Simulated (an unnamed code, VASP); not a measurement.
## NaH: VASP beside the unnamed code

One calculation is typed for both programs; each brings its own data sets and cutoff. How far apart do they land?

Main program and level: unnamed code; plane waves, with VASP 6.6.1 beside it; single point at PBEsol.

**1. Starting point**

The structure is cubic, space group Fm-3m (No. 225). The conventional cell has a = 4.880 Å, b = 4.880 Å, c = 4.880 Å, α = 90.00°, β = 90.00°, γ = 90.00°. Na has 6 H at 2.44 Å nearest. Nearest to H lie 6 Na at 2.44 Å. Farther neighbours are not listed.

**2. The unnamed code: single point, PBEsol**

The unnamed code runs on its default PAW (the set named soft_2) files.

A single point gives forces, pressure and levels at one fixed geometry, so differences don't come from the geometry; what else differs is listed under the comparison.

File input.yaml:

```yaml
crystal:
  lattice:
    - [0.0, 2.44, 2.44]
    - [2.44, 0.0, 2.44]
    - [2.44, 2.44, 0.0]
  atoms:
    - { symbol: Na, position: [0.0, 0.0, 0.0] }
    - { symbol: H, position: [0.5, 0.5, 0.5] }
hamiltonian:
  xc: pbesol
  pseudopotentials: { kind: paw }
kpoints:
  mp_grid: { grid: [8, 8, 8] }
scf:
  occupations: { method: gaussian, width: 0.05 }
  n_extra_bands: 4
output:
  forces: true
  stress: true
  eigenvalues: true
```

Run with:

```console
dft run input.yaml --threads 2 --pin off --max-ram 4608MiB --backend cpu --events-out ev --progress --plain --runs-dir out
```

Numbers of over 12 decimals in the logs are rounded to 6 here.

Output:

```text
scf.n_extra_bands = 4 over 5 filled bands (N_el = 10.0): the run solves 9 bands
Engine: dft, aarch64-unknown-linux-gnu
Pseudopotentials: kind: paw
Pseudopotential: Na, paw, valence charge 9, recommended cutoff 420 eV (normal), Na.paw
Pseudopotential: H, paw, valence charge 1, recommended cutoff 420 eV (normal), H.paw
Functional definition: PBEsol
  exchange = pbesol_x
  correlation = pbesol_c
Crystal: 2 atoms, lattice volume = 29.054 Å³
Basis set: ecut = 420 eV, 537 PW (Γ), exchange–correlation on 48×48×48 points (8 copies of the dense FFT grid, shifted against one another)
Bands: 9, of which v1, the nominal top of the filled ones, is band 5 counted from 1 (4 counted from 0)
Symmetry: 48 space group operations
Space group: Fm-3m (ITA 225), of the structure as read, at distance tolerance 3.1e-5 Å
k-points: 29 of 512
Non-local potential: Na, projectors of the file, l = 0: 3, l = 1: 2, l = 2: 1
Non-local potential: H, projectors of the file, l = 0: 2, l = 1: 1
PAW form: soft (Blöchl's): semilocal exchange-correlation on the pseudo side does not see the compensation charge
PAW frozen core: Na, regenerated for the run's functional, and the local potential with it (the file was generated under x = pbe(κ = 0.804, μ = 0.219515), c = pbe(β = 0.066725))
PAW one-centre angular grid: Na, 110 points (default); XC on 64 Gauss nodes
PAW one-centre angular grid: H, 110 points (default); XC on 64 Gauss nodes
Initial density: superposition of atomic densities (neutral atoms: chi_scale 0, normalization atom), corrected by the library's trained network
Initial wavefunctions: pseudopotential atomic-orbital guess
Functional: x = pbesol(κ = 0.804, μ = 0.123457), c = pbesol(β = 0.046)
SCF iter   1: F=—  HF=-1491.908769 eV  |F-HF|=—  |Δ(HF+E_count)|=         —  Δρ=6.35e-3  dr2=1.02e-2  ethr=1.77e-3  ⟨swp⟩=5.1  Hψ=1686  notcnv=0
preconditioner: auto → none  [insulator: Δε(μ)=3.422 eV  Ē_g=10.742 eV  σ=0.050 eV  W_gap=1.00  n_scr=8 (ndim 8)  ℏωp=9.7 eV  f_vac=0.000  D(μ)=0.00/eV (n_scr^D=0)  ε∞_Penn≈1.8]
SCF iter   2: F=—  HF=-1491.904864 eV  |F-HF|=—  |Δ(HF+E_count)|=   3.91e-3  Δρ=1.80e-3  dr2=8.49e-4  ethr=1.02e-4  ⟨swp⟩=1.6  Hψ=509  notcnv=0
SCF iter   3: F=—  HF=-1491.904592 eV  |F-HF|=—  |Δ(HF+E_count)|=   2.71e-4  Δρ=8.17e-5  dr2=1.14e-6  ethr=8.49e-6  ⟨swp⟩=1.9  Hψ=287  notcnv=0
SCF iter   4: F=—  HF=-1491.904580 eV  |F-HF|=—  |Δ(HF+E_count)|=   1.23e-5  Δρ=2.04e-5  dr2=9.05e-8  ethr=1.14e-8  ⟨swp⟩=2.9  Hψ=402  notcnv=0
iter 5 did not close the SCF: its close was put off for the readings that it lacked (scf_convergence_deferred on its scf_iter line)
SCF iter   5: F=-1491.904580 eV  HF=-1491.904580 eV  |F-HF|=2.56e-10  |Δ(HF+E_count)|=   1.72e-7  Δρ=3.69e-6  dr2=2.96e-9  ethr=9.05e-10  ⟨swp⟩=2.0  Hψ=290  notcnv=0
SCF iter   6: F=-1491.904580 eV  HF=-1491.904580 eV  |F-HF|=3.12e-11  |Δ(HF+E_count)|=  9.67e-10  Δρ=4.59e-7  dr2=1.69e-11  ethr=2.96e-11  ⟨swp⟩=1.7  Hψ=777  notcnv=0
SCF 1 converged in 6 iterations: F = -1491.904580 eV  dr2 = 1.69e-11
  greatest PAW one-centre occupation: 0.999 electrons in one spin orbital (limit 2), on the Na atom at site 0 (counted from 0), in its partial waves of l = 0
SCF converged after 6 iterations
Free energy (F): -1491.904580 eV
Harris-Foulkes:  -1491.904580 eV  (|F-HF|=3.12e-11)
Internal energy: -1491.904580 eV  (E = F + TS)
E sigma→0 (E₀):  -1491.904580 eV
Fermi energy:    2.459213 eV
--- Per-component energies (eV) ---
  E_band       = -227.850362
  E_kinetic    = 133.529084
  E_local      = -1338.195954  (includes V_loc(G=0)·N_el)
  E_nonlocal   = 117.197941
  E_hartree    = 479.959319
  E_xc         = -47.033685
  E_vxc        = -60.903953  (∫ρ·V_xc dr)
  E_paw        = -253.795587  (= ΣΔE_a)
  E_vpaw       = -39.394974  (= ΣTr[D̂ρ^β])
  E_aug_tail   = -0.001164  (compensation charges beyond the density's cutoff)
  E_ewald      = -583.619228
  E_core_change = 0.054694  (= ΣΔE_core)
  E_smearing   = -0.000000  (= −TS)
  E_closure    = 0.000000  (closes the sum)
  Σ components = -1491.904580   (vs F -1491.904580, Δ=0.00e0)
--- Forces (eV/Å), atoms counted from 1 ---
  atom   1  Na    -0.00000000     0.00000000     0.00000000
  atom   2  H      0.00000000    -0.00000000    -0.00000000
  max |Σ_I F_I| component: 1.26e-30 eV/Å
--- Stress (GPa, compression-positive) ---
       -1.185596       0.000000      -0.000000
        0.000000      -1.185596      -0.000000
       -0.000000       0.000000      -1.185596
  P = ⅓ Tr σ = -1.1856 GPa (-11.856 kbar)
--- Band table (eV; the first three rows and the last of 29) ---
  k-point 0: bands = ["-49.3119", "-21.3595", "-21.3595", "-21.3595", "-2.9311", "10.8628", "15.8587", "15.8587", "15.8587"]
  k-point 1: bands = ["-49.3110", "-21.3724", "-21.3610", "-21.3610", "-2.6673", "9.9863", "13.2869", "15.0821", "15.0821"]
  k-point 2: bands = ["-49.3088", "-21.4033", "-21.3648", "-21.3648", "-1.9153", "7.6784", "11.8573", "14.3220", "14.3220"]
  k-point 28: bands = ["-49.3039", "-21.4132", "-21.4132", "-21.3910", "0.6979", "6.4285", "6.4285", "8.7633", "16.6221"]
```

Elapsed: 0.81 s, on 2 threads of Arm Neoverse N1, shared host; peak memory 0.25 GiB; 1.2 s of CPU time.

The column dr2 measures how far the density is from self-consistency, as an energy; F and HF (Harris–Foulkes) agree once it is small.

The run ends at a pressure of -1.19 GPa.

**3. VASP: single point, PBEsol**

The same cell, functional, mesh and smearing now go to VASP, with its own data sets and cutoff.

Lines of VASP's logs that name or quote its potential files are left out.

File INCAR:

```
SYSTEM = NaH
PREC = Accurate
ENCUT = 400
EDIFF = 1E-05
NELM = 100
ISMEAR = 0
SIGMA = 0.05
LREAL = .FALSE.
ALGO = Normal
GGA = PS
NBANDS = 10
LORBIT = 11
LWAVE = .FALSE.
LCHARG = .FALSE.
KPAR = 4
```

File POSCAR:

```
NaH
1.0
    0.0000000000      2.4400000000      2.4400000000
    2.4400000000      0.0000000000      2.4400000000
    2.4400000000      2.4400000000      0.0000000000
Na H
1 1
Direct
    0.0000000000      0.0000000000      0.0000000000
    0.5000000000      0.5000000000      0.5000000000
```

File KPOINTS:

```
Automatic mesh
0
Gamma
8 8 8
0 0 0
```

Potentials, in the order of the species: Na_pv and H (PBE family, release 64).

Run with:

```console
mpirun -np 4 vasp_std
```

Output:

```text
[banner, memory and clock lines left out]
running    4 mpi-ranks, on    1 nodes
 distrk:  each k-point on    1 cores,    4 groups
 distr:  one band on    1 cores,    1 groups

 POSCAR found type information on POSCAR NaH
 POSCAR found :  2 types and       2 ions
|                                                                             |
|               ----> ADVICE to this user running VASP <----                  |
|                                                                             |
|     You enforced a specific xc type in the INCAR file but a different       |
|     [... a line on the potential file left out ...]
|     I HOPE YOU KNOW WHAT YOU ARE DOING!                                     |
|                                                                             |

 LDA part: xc-table for (Slater+PW92), standard interpolation
 POSCAR, INCAR and KPOINTS ok, starting setup
 FFT: planning ... GRIDC
 FFT: planning ... GRID_SOFT
 FFT: planning ... GRID
 WAVECAR not read
 entering main loop
       N       E                     dE             d eps       ncg     rms          rms(c)
DAV:   1     0.255668919636E+02    0.25567E+02   -0.41368E+03   592   0.668E+02
DAV:   2    -0.466183413555E+01   -0.30229E+02   -0.30008E+02   596   0.159E+02
DAV:   3    -0.544217657551E+01   -0.78034E+00   -0.77947E+00   706   0.280E+01
DAV:   4    -0.544706571996E+01   -0.48891E-02   -0.48888E-02   676   0.209E+00
DAV:   5    -0.544711608412E+01   -0.50364E-04   -0.50363E-04   644   0.223E-01    0.286E+00
DAV:   6    -0.515389033711E+01    0.29323E+00   -0.30741E-01   718   0.344E+00    0.132E+00
DAV:   7    -0.507519794356E+01    0.78692E-01   -0.27255E-01   636   0.239E+00    0.328E-01
DAV:   8    -0.507778950063E+01   -0.25916E-02   -0.68781E-03   644   0.104E+00    0.589E-02
DAV:   9    -0.507777831810E+01    0.11183E-04   -0.67207E-04   716   0.334E-01    0.173E-02
DAV:  10    -0.507777053450E+01    0.77836E-05   -0.35356E-05   646   0.438E-02
   1 F= -.50777705E+01 E0= -.50777705E+01  d E =-.509572E-14
```

Hardware: 4 MPI ranks of Intel Xeon 6975P-C (Granite Rapids), shared host.

From OUTCAR (step 3):

```text
ion  position               nearest neighbor table
   1  0.000  0.000  0.000-
   2  0.500  0.500  0.500-

  LATTYP: Found a face centered cubic cell.
 ALAT       =     4.8800000000

 Subroutine GETGRP returns: Found 48 space group operations
 (whereof 48 operations were pure point group operations)

The static configuration has the point symmetry O_h .

 Found     29 irreducible k-points:

   k-points           NKPTS =     29   k-points in BZ     NKDIM =     29   number of bands    NBANDS=     10

   dimension x,y,z NGX =    24 NGY =   24 NGZ =   24
   dimension x,y,z NGXF=    48 NGYF=   48 NGZF=   48

   ENCUT  =  400.0 eV  29.40 Ry    5.42 a.u.   5.63  5.63  5.63*2*pi/ulx,y,z

   NELECT =       8.0000    total number of electrons

 k-points in reciprocal lattice and weights: Automatic mesh
   0.00000000  0.00000000  0.00000000       0.002
   0.12500000  0.00000000  0.00000000       0.016
   0.25000000  0.00000000  0.00000000       0.016
   0.37500000  0.00000000  0.00000000       0.016
   0.50000000  0.00000000  0.00000000       0.008
   0.12500000  0.12500000  0.00000000       0.012
   0.25000000  0.12500000  0.00000000       0.047
   0.37500000  0.12500000  0.00000000       0.047
   0.50000000  0.12500000  0.00000000       0.047
[...]
-0.37500000  0.50000000  0.12500000       0.023
  -0.25000000  0.50000000  0.25000000       0.012

 average (electrostatic) potential at core
       1 -48.9357       2 -33.8053

 E-fermi :  -0.9322

 k-point     1 :       0.0000    0.0000    0.0000
  band No.  band energies     occupation
      1     -23.2319      2.00000
      2     -23.2319      2.00000
      3     -23.2319      2.00000
      4      -4.8242      2.00000
      5       8.9771      0.00000
      6      13.9969      0.00000
      7      13.9969      0.00000
      8      13.9969      0.00000
      9      14.8775      0.00000
    ...

 k-point     2 :       0.1250    0.0000    0.0000
  band No.  band energies     occupation
      1     -23.2448      2.00000
      2     -23.2335      2.00000
      3     -23.2335      2.00000
      4      -4.5590      2.00000
      5       8.1025      0.00000
      6      11.4109      0.00000
      7      13.2113      0.00000
      8      13.2113      0.00000
      9      15.8510      0.00000
    ...

 k-point     3 :       0.2500    0.0000    0.0000
  band No.  band energies     occupation
      1     -23.2757      2.00000
      2     -23.2372      2.00000
      3     -23.2371      2.00000
      4      -3.8033      2.00000
      5       5.7958      0.00000
      6       9.9770      0.00000
      7      12.4507      0.00000
      8      12.4507      0.00000
      9      15.7936      0.00000
    ...

  Total       -0.3029272     -0.3029272     -0.3029272     -0.0000000     -0.0000000      0.0000000
  in kB      -16.7051139    -16.7051139    -16.7051139     -0.0000000     -0.0000000      0.0000000
  external PRESSURE =     -16.7051139 kB  Pullay stress =       0.0000000 kB

  energy-cutoff  :      400.00
  volume of cell :       29.05
      direct lattice vectors                 reciprocal lattice vectors
     0.000000000  2.440000000  2.440000000    -0.204918033  0.204918033  0.204918033
     2.440000000  0.000000000  2.440000000     0.204918033 -0.204918033  0.204918033
     2.440000000  2.440000000  0.000000000     0.204918033  0.204918033 -0.204918033

 POSITION                                       TOTAL-FORCE (eV/Angst)
 -----------------------------------------------------------------------------------
      0.00000      0.00000      0.00000         0.000000      0.000000     -0.000000
      2.44000      2.44000      2.44000         0.000000      0.000000      0.000000
 -----------------------------------------------------------------------------------
    total drift:                                0.000000     -0.000000     -0.000000

  FREE ENERGIE OF THE ION-ELECTRON SYSTEM (eV)
  ---------------------------------------------------
  free  energy   TOTEN  =        -5.0777705345 eV

  energy  without entropy=       -5.0777705345  energy(sigma->0) =       -5.07777053

 total charge
# of ion       s       p       d       tot
------------------------------------------
    1        0.060   5.988   0.000   6.047
    2        0.498   0.001   0.000   0.498
--------------------------------------------------
tot          0.557   5.988   0.000   6.546

[... 3 further parts left out ...]
```

The run ends at a pressure of -1.67 GPa.

**4. Comparison**

Known differences besides the PAW data sets themselves: the data sets hold 10 valence electrons in the unnamed code (default PAW (the set named soft_2) files) and 8 in VASP; the cutoff is 420 eV in the unnamed code and 400 eV in VASP; the unnamed code makes its cores anew for this functional, VASP keeps those of its PBE data sets; VASP leaves aspherical gradient terms in its spheres out (LASPH is not set), the unnamed code keeps them. Total energies have different zeros and are not compared.

Compared:

```
              quantity  unnamed  VASP  difference
        pressure (GPa)   -1.19  -1.67       +0.48
gap on the k mesh (eV)   3.522  3.516      +0.007
```

The unnamed code's pressure holds a Pulay correction of 0.06 GPa; VASP's holds none.

**5. Outcome**

```
difference in gap on the k mesh (single point, PBEsol) : 0.0066 eV
```

The difference in gap on the k mesh is 0.0066 eV (single point, PBEsol), within the 0.08 eV picked in this series as the mark of a large difference. How closely two codes agree says nothing of how well the functional describes the real material.

[Lines on the potential files, build, host, timing and source positions are cut from VASP's logs without a mark.]

[Logs are printed without paths, hosts, clocks, repeated set-up lines and the standing remarks that a program may print on its own settings, such as how far it seeks lower states.]

[Hosts, paths, dates, database ids (printed as entryN), source tags and the programs' standing remarks are cut or masked in the printed files.]
